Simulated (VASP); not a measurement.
**Hf2Zr2SiC3: accuracy against cost in the plane-wave cutoff and number of MPI ranks**

How sensitive are energy, pressure and forces of Hf2Zr2SiC3 to the plane-wave cutoff and number of MPI ranks? The series runs use LDA, on a cell relaxed with PBE. The plane-wave cutoff tried: ENCUT = 240; ENCUT = 300; ENCUT = 360; ENCUT = 400; ENCUT = 460; ENCUT = 520; ENCUT = 640; ENCUT = 800. The number of MPI ranks tried: 1 ranks; 2 ranks; 4 ranks; 8 ranks. The cell is invented: it takes the structure of a Materials Project entry for HfZrC2 (space group 123 there), with some of its atoms replaced by other elements, volume scaled by an estimate. It may not be a known or stable phase.

Method: PBE; plane waves and PAW (Hf_pv, Zr_sv, Si, C), in the first sound run; inputs show where later runs differ, in VASP 6.6.1.

### Step 1. Starting point

Before any relaxation, the start is as follows. It takes space group I4/mmm (No. 139, tetragonal). The conventional cell has a = 4.768 Å, b = 4.768 Å, c = 9.520 Å, α = 90.00°, β = 90.00°, γ = 90.00°. Nearest to Hf lie 4 C at 2.38 Å and 2 Si at 2.38 Å. Zr has 1 Si at 2.38 Å and 5 C at 2.38 Å nearest. Si has 2 Zr at 2.38 Å and 4 Hf at 2.38 Å nearest. Nearest to C lie 2 Hf at 2.38 Å and 4 Zr at 2.38 Å. Nearest to C lie 2 Zr at 2.38 Å and 4 Hf at 2.38 Å. It derives from HfZrC2. it takes the structure of a Materials Project entry for HfZrC2 (space group 123 there), with some of its atoms replaced by other elements, volume scaled by an estimate. Farther neighbours are not listed.

Structure file:

```cif
data_structure
_symmetry_space_group_name_H-M 'P 1'
_symmetry_Int_Tables_number 1
_cell_length_a 5.8331
_cell_length_b 5.8331
_cell_length_c 5.8331
_cell_angle_alpha 131.752
_cell_angle_beta 131.752
_cell_angle_gamma 70.620
_cell_volume 108.22
loop_
_atom_site_label
_atom_site_type_symbol
_atom_site_fract_x
_atom_site_fract_y
_atom_site_fract_z
_atom_site_occupancy
Hf1 Hf 0.00000 0.50000 0.50000 1
Hf2 Hf 0.50000 0.00000 0.50000 1
Zr3 Zr 0.75000 0.75000 0.00000 1
Zr4 Zr 0.25000 0.25000 0.00000 1
Si5 Si 0.00000 0.00000 0.00000 1
C6 C 0.25000 0.75000 0.50000 1
C7 C 0.75000 0.25000 0.50000 1
C8 C 0.50000 0.50000 0.00000 1
```

### Step 2. Relaxation of the start cell

The start need not lie at this functional's minimum. ISIF = 3 frees volume, shape and positions, and EDIFFG sets the threshold on forces and stress at which the search stops. PBE, the usual starting point, adds the gradient of the density.

Contents of INCAR:

```
SYSTEM = Hf2Zr2SiC3
PREC = Accurate
ENCUT = 520
EDIFF = 1E-06
NELM = 100
ISMEAR = -1
SIGMA = 0.05
LREAL = .FALSE.
ALGO = Normal
GGA = PE
LORBIT = 11
LWAVE = .FALSE.
LCHARG = .FALSE.
KPAR = 8
IBRION = 2
NSW = 60
ISIF = 3
EDIFFG = -0.01
```

Contents of POSCAR:

```
Hf2Zr2SiC3
1.0
   -2.3840380000      2.3840380000      4.7600010000
    2.3840380000     -2.3840380000      4.7600010000
    2.3840380000      2.3840380000     -4.7600010000
Hf Zr Si C
2 2 1 3
Direct
    0.0000000000      0.5000000000      0.5000000000
    0.5000000000      0.0000000000      0.5000000000
    0.7500000000      0.7500000000      0.0000000000
    0.2500000000      0.2500000000      0.0000000000
    0.0000000000      0.0000000000      0.0000000000
    0.2500000000      0.7500000000      0.5000000000
    0.7500000000      0.2500000000      0.5000000000
    0.5000000000      0.5000000000      0.0000000000
```

Contents of KPOINTS:

```
Automatic mesh
0
Gamma
7 7 7
0 0 0
```

The projector-augmented-wave data sets are Hf_pv, Zr_sv, Si and C (PBE family, release 64).

Command:

```console
mpirun -np 8 vasp_std
```

The program printed:

```text
[banner, memory and clock lines left out]
running    8 mpi-ranks, on    1 nodes
 distrk:  each k-point on    1 cores,    8 groups
 distr:  one band on    1 cores,    1 groups

 POSCAR found type information on POSCAR HfZrSiC
 POSCAR found :  4 types and       8 ions
|                                                                             |
|           W    W    AA    RRRRR   N    N  II  N    N   GGGG   !!!           |
|           W    W   A  A   R    R  NN   N  II  NN   N  G    G  !!!           |
|           W    W  A    A  R    R  N N  N  II  N N  N  G       !!!           |
|           W WW W  AAAAAA  RRRRR   N  N N  II  N  N N  G  GGG   !            |
|           WW  WW  A    A  R   R   N   NN  II  N   NN  G    G                |
|           W    W  A    A  R    R  N    N  II  N    N   GGGG   !!!           |
|                                                                             |
|     For optimal performance we recommend to set                             |
|       NCORE = 2 up to number-of-cores-per-socket                            |
|     NCORE specifies how many cores store one orbital (NPAR=cpu/NCORE).      |
|     This setting can greatly improve the performance of VASP for DFT.       |
|     The default, NCORE=1 might be grossly inefficient on modern             |
|     multi-core architectures or massively parallel machines. Do your        |
|     Unfortunately you need to use the default for GW and RPA                |
|     calculations (for HF NCORE is supported but not extensively tested      |
|     yet).                                                                   |
|                                                                             |

 LDA part: xc-table for (Slater+PW92), standard interpolation
 POSCAR, INCAR and KPOINTS ok, starting setup
 FFT: planning ... GRIDC
 FFT: planning ... GRID_SOFT
 FFT: planning ... GRID
 WAVECAR not read
 entering main loop
       N       E                     dE             d eps       ncg     rms          rms(c)
DAV:   1     0.425459088595E+03    0.42546E+03   -0.32321E+04  2880   0.163E+03
DAV:   2    -0.457791158763E+02   -0.47124E+03   -0.46150E+03  3440   0.428E+02
DAV:   3    -0.813311534438E+02   -0.35552E+02   -0.34759E+02  4624   0.882E+01
DAV:   4    -0.832299675290E+02   -0.18988E+01   -0.18948E+01  4064   0.177E+01
DAV:   5    -0.833238476832E+02   -0.93880E-01   -0.93867E-01  4136   0.299E+00    0.887E+01
DAV:   6    -0.742237512981E+02    0.91001E+01   -0.67651E+01  3372   0.286E+01    0.530E+01
DAV:   7    -0.738289549602E+02    0.39480E+00   -0.90998E+00  3952   0.120E+01    0.281E+01
DAV:   8    -0.736875886219E+02    0.14137E+00   -0.14781E+00  3700   0.536E+00    0.322E+00
DAV:   9    -0.736593777242E+02    0.28211E-01   -0.28392E-01  3512   0.237E+00    0.322E+00
DAV:  10    -0.736566494841E+02    0.27282E-02   -0.34501E-02  3672   0.951E-01    0.496E-01
DAV:  11    -0.736563312464E+02    0.31824E-03   -0.28530E-03  3864   0.251E-01    0.172E-01
DAV:  12    -0.736562608519E+02    0.70395E-04   -0.28058E-04  3680   0.804E-02    0.722E-02
DAV:  13    -0.736562543715E+02    0.64803E-05   -0.40243E-05  3936   0.287E-02    0.348E-02
DAV:  14    -0.736562542297E+02    0.14183E-06   -0.60319E-06  3228   0.117E-02
   1 F= -.73656254E+02 E0= -.73650158E+02  d E =-.736563E+02
 curvature:   0.00 expect dE= 0.000E+00 dE for cont linesearch  0.000E+00
 trial: gam= 0.00000 g(F)=  0.155E+01 g(S)=  0.172E+01 ort = 0.000E+00 (trialstep = 0.100E+01)
 search vector abs. value=  0.327E+01
 bond charge predicted
       N       E                     dE             d eps       ncg     rms          rms(c)
DAV:   1    -0.775312566366E+02   -0.38750E+01   -0.58687E+02  2880   0.157E+02    0.433E+01
DAV:   2    -0.755369754186E+02    0.19943E+01   -0.45516E+01  3556   0.363E+01    0.117E+01
DAV:   3    -0.739299392873E+02    0.16070E+01   -0.53112E+00  4196   0.131E+01    0.399E+00
DAV:   4    -0.737016593967E+02    0.22828E+00   -0.21617E+00  4744   0.608E+00    0.281E+00
DAV:   5    -0.737374867214E+02   -0.35827E-01   -0.12469E-01  4188   0.150E+00    0.277E+00
DAV:   6    -0.737576294039E+02   -0.20143E-01   -0.36314E-02  4864   0.686E-01    0.126E+00
DAV:   7    -0.737650720624E+02   -0.74427E-02   -0.17117E-02  5096   0.546E-01    0.154E-01
DAV:   8    -0.737651075809E+02   -0.35518E-04   -0.88999E-04  4204   0.129E-01    0.938E-02
DAV:   9    -0.737651094322E+02   -0.18513E-05   -0.12296E-04  4492   0.617E-02    0.520E-02
DAV:  10    -0.737651034915E+02    0.59407E-05   -0.31664E-05  3944   0.274E-02    0.222E-02
DAV:  11    -0.737651029688E+02    0.52276E-06   -0.20803E-06  2692   0.798E-03
   2 F= -.73765103E+02 E0= -.73760604E+02  d E =-.108849E+00
[... from here on, the cycles between the ionic steps are left out ...]
   3 F= -.74422711E+02 E0= -.74417393E+02  d E =-.766457E+00
   4 F= -.74423530E+02 E0= -.74418168E+02  d E =-.767276E+00
   5 F= -.74529216E+02 E0= -.74524804E+02  d E =-.105686E+00
   6 F= -.74533957E+02 E0= -.74529523E+02  d E =-.110427E+00
   7 F= -.74535353E+02 E0= -.74530966E+02  d E =-.139632E-02
   8 F= -.74535894E+02 E0= -.74531499E+02  d E =-.193657E-02
   9 F= -.74535894E+02 E0= -.74531500E+02  d E =-.193657E-02
  10 F= -.74535749E+02 E0= -.74531360E+02  d E =-.179193E-02
  11 F= -.74535891E+02 E0= -.74531497E+02  d E =-.193371E-02
 curvature:  -0.00 expect dE=-0.291E-08 dE for cont linesearch -0.316E-09
 ZBRENT: accuracy reached
 trial: gam= 0.04366 g(F)=  0.411E-04 g(S)=  0.449E-04 ort =-0.267E-03 (trialstep = 0.810E+00)
 search vector abs. value=  0.773E-04
 bond charge predicted
       N       E                     dE             d eps       ncg     rms          rms(c)
DAV:   1    -0.745359981485E+02   -0.10778E-03   -0.87607E-03  2892   0.593E-01    0.140E-01
DAV:   2    -0.745359388702E+02    0.59278E-04   -0.34524E-04  3764   0.105E-01    0.456E-02
DAV:   3    -0.745359091498E+02    0.29720E-04   -0.57371E-05  3848   0.429E-02    0.142E-02
DAV:   4    -0.745359076393E+02    0.15104E-05   -0.12590E-05  4404   0.157E-02    0.142E-02
DAV:   5    -0.745359088687E+02   -0.12294E-05   -0.77468E-07  1976   0.420E-03    0.683E-03
DAV:   6    -0.745359098464E+02   -0.97771E-06   -0.50512E-07  1712   0.329E-03
  12 F= -.74535910E+02 E0= -.74531512E+02  d E =-.190859E-04
 trial-energy change:   -0.000019  1 .order   -0.000018   -0.000060    0.000024
 step:   0.5773(harm=  0.5773)  dis= 0.00047  next Energy=   -74.535912 (dE=-0.215E-04)
 reached required accuracy - stopping structural energy minimisation
```

Wall time 10 min (8 MPI ranks of AMD EPYC 7R43, shared host); peak memory 3.5 GiB.

The logs omit lines about the potential files and the build; timing stands in the text.

Parts of OUTCAR (step 2):

```text
ion  position               nearest neighbor table
   1  0.000  0.500  0.500-   6 2.38   7 2.38   5 2.38   8 2.38   5 2.38   8 2.38   3 3.37   3 3.37
                             4 3.37   4 3.37   3 3.37   4 3.37   3 3.37   4 3.37   2 3.37   2 3.37
   2  0.500  0.000  0.500-   6 2.38   7 2.38   5 2.38   8 2.38   8 2.38   5 2.38   4 3.37   4 3.37
                             3 3.37   3 3.37   3 3.37   4 3.37   3 3.37   4 3.37   1 3.37   1 3.37
   3  0.750  0.750  0.000-   5 2.38   8 2.38   7 2.38   6 2.38   7 2.38   6 2.38   2 3.37   2 3.37
                             1 3.37   1 3.37   1 3.37   2 3.37   1 3.37   2 3.37   4 3.37   4 3.37
   4  0.250  0.250  0.000-   5 2.38   8 2.38   7 2.38   6 2.38   6 2.38   7 2.38   1 3.37   1 3.37
                             2 3.37   2 3.37   1 3.37   2 3.37   1 3.37   2 3.37   3 3.37   3 3.37
   5  0.000  0.000  0.000-   3 2.38   4 2.38   1 2.38   2 2.38   1 2.38   2 2.38
   6  0.250  0.750  0.500-   1 2.38   2 2.38   3 2.38   4 2.38   4 2.38   3 2.38
   7  0.750  0.250  0.500-   1 2.38   2 2.38   3 2.38   4 2.38   3 2.38   4 2.38
   8  0.500  0.500  0.000-   3 2.38   4 2.38   1 2.38   2 2.38   2 2.38   1 2.38

  LATTYP: Found a body centered tetragonal cell.
 ALAT       =     4.7680760000
 C/A-ratio  =     1.9966128896

 Subroutine GETGRP returns: Found 16 space group operations
 (whereof 16 operations were pure point group operations)

The static configuration has the point symmetry D_4h.

 Found     40 irreducible k-points:

   k-points           NKPTS =     40   k-points in BZ     NKDIM =     40   number of bands    NBANDS=     36

   dimension x,y,z NGX =    48 NGY =   48 NGZ =   48
   dimension x,y,z NGXF=    96 NGYF=   96 NGZF=   96

   ENCUT  =  520.0 eV  38.22 Ry    6.18 a.u.  10.85 10.85 10.85*2*pi/ulx,y,z

   NELECT =      60.0000    total number of electrons

 k-points in reciprocal lattice and weights: Automatic mesh
   0.00000000  0.00000000  0.00000000       0.003
   0.14285714 -0.00000000  0.00000000       0.023
   0.28571429 -0.00000000  0.00000000       0.023
   0.42857143 -0.00000000  0.00000000       0.023
   0.14285714  0.14285714  0.00000000       0.023
   0.28571429  0.14285714  0.00000000       0.047
   0.42857143  0.14285714  0.00000000       0.047
  -0.42857143  0.14285714  0.00000000       0.047
  -0.28571429  0.14285714 -0.00000000       0.047
[...]
-0.42857143  0.42857143  0.42857143       0.012
  -0.42857143 -0.42857143  0.42857143       0.006

 average (electrostatic) potential at core
       1 -34.0967       2 -34.0967       3 -75.7077       4 -75.7077       5 -80.4599
       6 -46.2682       7 -46.2682       8 -46.3092

 E-fermi :   7.6554

 k-point     1 :       0.0000    0.0000    0.0000
  band No.  band energies     occupation
    ...
     24       5.0843      2.00000
     25       5.3495      2.00000
     26       5.7086      2.00000
     27       7.5678      1.70426
     28       7.5678      1.70426
     29       8.4514      0.00000
     30       8.4514      0.00000
     31       8.6202      0.00000
     32       9.0869      0.00000
     33       9.0869      0.00000
    ...

 k-point     2 :       0.1429   -0.0000    0.0000
  band No.  band energies     occupation
    ...
     25       5.4731      2.00000
     26       5.5493      2.00000
     27       6.9792      2.00000
     28       7.4627      1.95846
     29       7.6995      0.58580
     30       8.0431      0.00086
     31       8.0896      0.00034
     32       8.5895      0.00000
     33       9.2377      0.00000
     34       9.6947      0.00000
    ...

 k-point     3 :       0.2857   -0.0000    0.0000
  band No.  band energies     occupation
    ...
     26       5.6367      2.00000
     27       5.8824      2.00000
     28       6.1199      2.00000
     29       7.0461      1.99999
     30       7.2310      1.99959
     31       8.4374      0.00000
     32       9.0142      0.00000
     33       9.6101      0.00000
     34       9.7730      0.00000
     35      10.0804      0.00000
    ...

  Total       -0.0136797     -0.0136797      0.0647433      0.0000000     -0.0000000      0.0000000
  in kB       -0.1899458     -0.1899458      0.8989755      0.0000000     -0.0000000      0.0000000
  external PRESSURE =       0.1730280 kB  Pullay stress =       0.0000000 kB

  energy-cutoff  :      520.00
  volume of cell :      115.39
      direct lattice vectors                 reciprocal lattice vectors
    -2.447760893  2.447760893  4.814595380     0.000000000  0.204268318  0.103850887
     2.447760893 -2.447760893  4.814595380     0.204268318  0.000000000  0.103850887
     2.447760893  2.447760893 -4.814595380     0.204268318  0.204268318  0.000000000

 POSITION                                       TOTAL-FORCE (eV/Angst)
 -----------------------------------------------------------------------------------
      2.44776      0.00000      0.00000        -0.000000     -0.000000      0.000000
      0.00000      2.44776      0.00000        -0.000000     -0.000000     -0.000000
      0.00000      0.00000      7.06709        -0.000000     -0.000000      0.003663
      0.00000      0.00000      2.56210         0.000000      0.000000     -0.003663
      0.00000      0.00000     -0.00000        -0.000000     -0.000000     -0.000000
      2.44776      0.00000      2.40730        -0.000000     -0.000000     -0.000000
      0.00000      2.44776      2.40730        -0.000000     -0.000000      0.000000
      0.00000      0.00000      4.81460        -0.000000     -0.000000     -0.000000
 -----------------------------------------------------------------------------------
    total drift:                               -0.000000     -0.000000      0.000000

  FREE ENERGIE OF THE ION-ELECTRON SYSTEM (eV)
  ---------------------------------------------------
  free  energy   TOTEN  =       -74.5359098464 eV

  energy  without entropy=      -74.5271142779  energy(sigma->0) =      -74.53151206

 reached required accuracy - stopping structural energy minimisation

 total charge
# of ion       s       p       d       tot
------------------------------------------
    1        0.306   6.531   1.711   8.548
    2        0.306   6.531   1.711   8.548
    3        2.167   6.020   1.587   9.774
    4        2.167   6.020   1.587   9.774
    5        0.837   1.136   0.000   1.974
    6        0.872   1.413   0.000   2.285
    7        0.872   1.413   0.000   2.285
    8        0.875   1.459   0.000   2.334
--------------------------------------------------
tot          8.402  30.523   6.596  45.521

[... 3 further parts left out ...]
```

Harder data sets than Hf_pv exist (the GW ones), and pressures, volumes and forces can shift noticeably with them. The run keeps the 16 symmetry operations of its start, so it cannot find a distortion of lower symmetry.

The steps of the relaxation:

| step | energy less that of the first step (eV) | largest force (eV/Å) | pressure (GPa) | volume (Å³) |
| --- | --- | --- | --- | --- |
| 1 | 0.0000 | 4.0094 | 14.41 | 108.22 |
| 2 | -0.1088 | 0.5916 | -15.74 | 128.40 |
| 3 | -0.7665 | 1.0745 | -3.93 | 117.90 |
| 4 | -0.7673 | 1.1437 | -3.46 | 117.58 |
| 5 | -0.8730 | 0.2488 | 1.53 | 114.48 |
| 6 | -0.8777 | 0.0160 | 0.61 | 114.99 |
| 7 | -0.8791 | 0.0383 | -0.36 | 115.65 |
| 8 | -0.8796 | 0.0193 | -0.04 | 115.42 |
| 9 | -0.8796 | 0.0197 | -0.04 | 115.43 |
| 10 | -0.8795 | 0.0292 | -0.21 | 115.54 |
| 11 | -0.8796 | 0.0206 | -0.06 | 115.44 |
| 12 | -0.8797 | 0.0037 | 0.02 | 115.39 |

| conventional cell, symmetrised | before | after | change |
| --- | --- | --- | --- |
| a (Å) | 4.768 | 4.896 | +2.7 % |
| b (Å) | 4.768 | 4.896 | +2.7 % |
| c (Å) | 9.520 | 9.629 | +1.1 % |
| volume (Å³/atom) | 13.53 | 14.42 | +6.6 % |

The atoms that moved most (Å, as changes of fractional coordinates times the final cell):

| atom | dx | dy | dz | length |
| --- | --- | --- | --- | --- |
| Zr4 | 0.000 | 0.000 | 0.155 | 0.155 |
| Zr3 | 0.000 | 0.000 | -0.155 | 0.155 |

Final coordinates:

```
Hf Zr Si C
1.0
    -2.44776    2.44776    4.81460
     2.44776   -2.44776    4.81460
     2.44776    2.44776   -4.81460
Hf Zr Si C
2 2 1 3
Direct
  0.00000 0.50000 0.50000
  0.50000 0.00000 0.50000
  0.73392 0.73392 0.00000
  0.26608 0.26608 0.00000
  0.00000 0.00000 0.00000
  0.25000 0.75000 0.50000
  0.75000 0.25000 0.50000
  0.50000 0.50000 0.00000
```

Numbers from this step:

| Property | Result |
| --- | --- |
| electrons | 60 |
| bands | 36 |
| irreducible k-points | 40 |
| symmetry operations | 16 |
| free energy (TOTEN) | -74.5359 eV |
| energy at zero smearing | -74.5315 eV |
| Fermi energy | 7.655 eV |
| pressure | 0.01730 GPa |
| metallic | yes |
| SCF cycles over all ionic steps | 99 |

It ends with a largest force of 0.004 eV/Å and a pressure of 0.02 GPa.

(Continued in part 2 of 4.)

[Lines on the potential files, build, host, timing and source positions are cut from VASP's logs without a mark.]

[Logs are printed without paths, hosts, clocks, repeated set-up lines and the standing remarks that a program may print on its own settings, such as how far it seeks lower states.]

[Hosts, paths, dates, database ids (printed as entryN), source tags and the programs' standing remarks are cut or masked in the printed files.]

[A measured line is paired with the nearest computed mode of its activity, which favours agreement.]

[In band tables of VASP the shares of atoms and orbitals are scaled to a sum of 1 inside the atoms' spheres.]
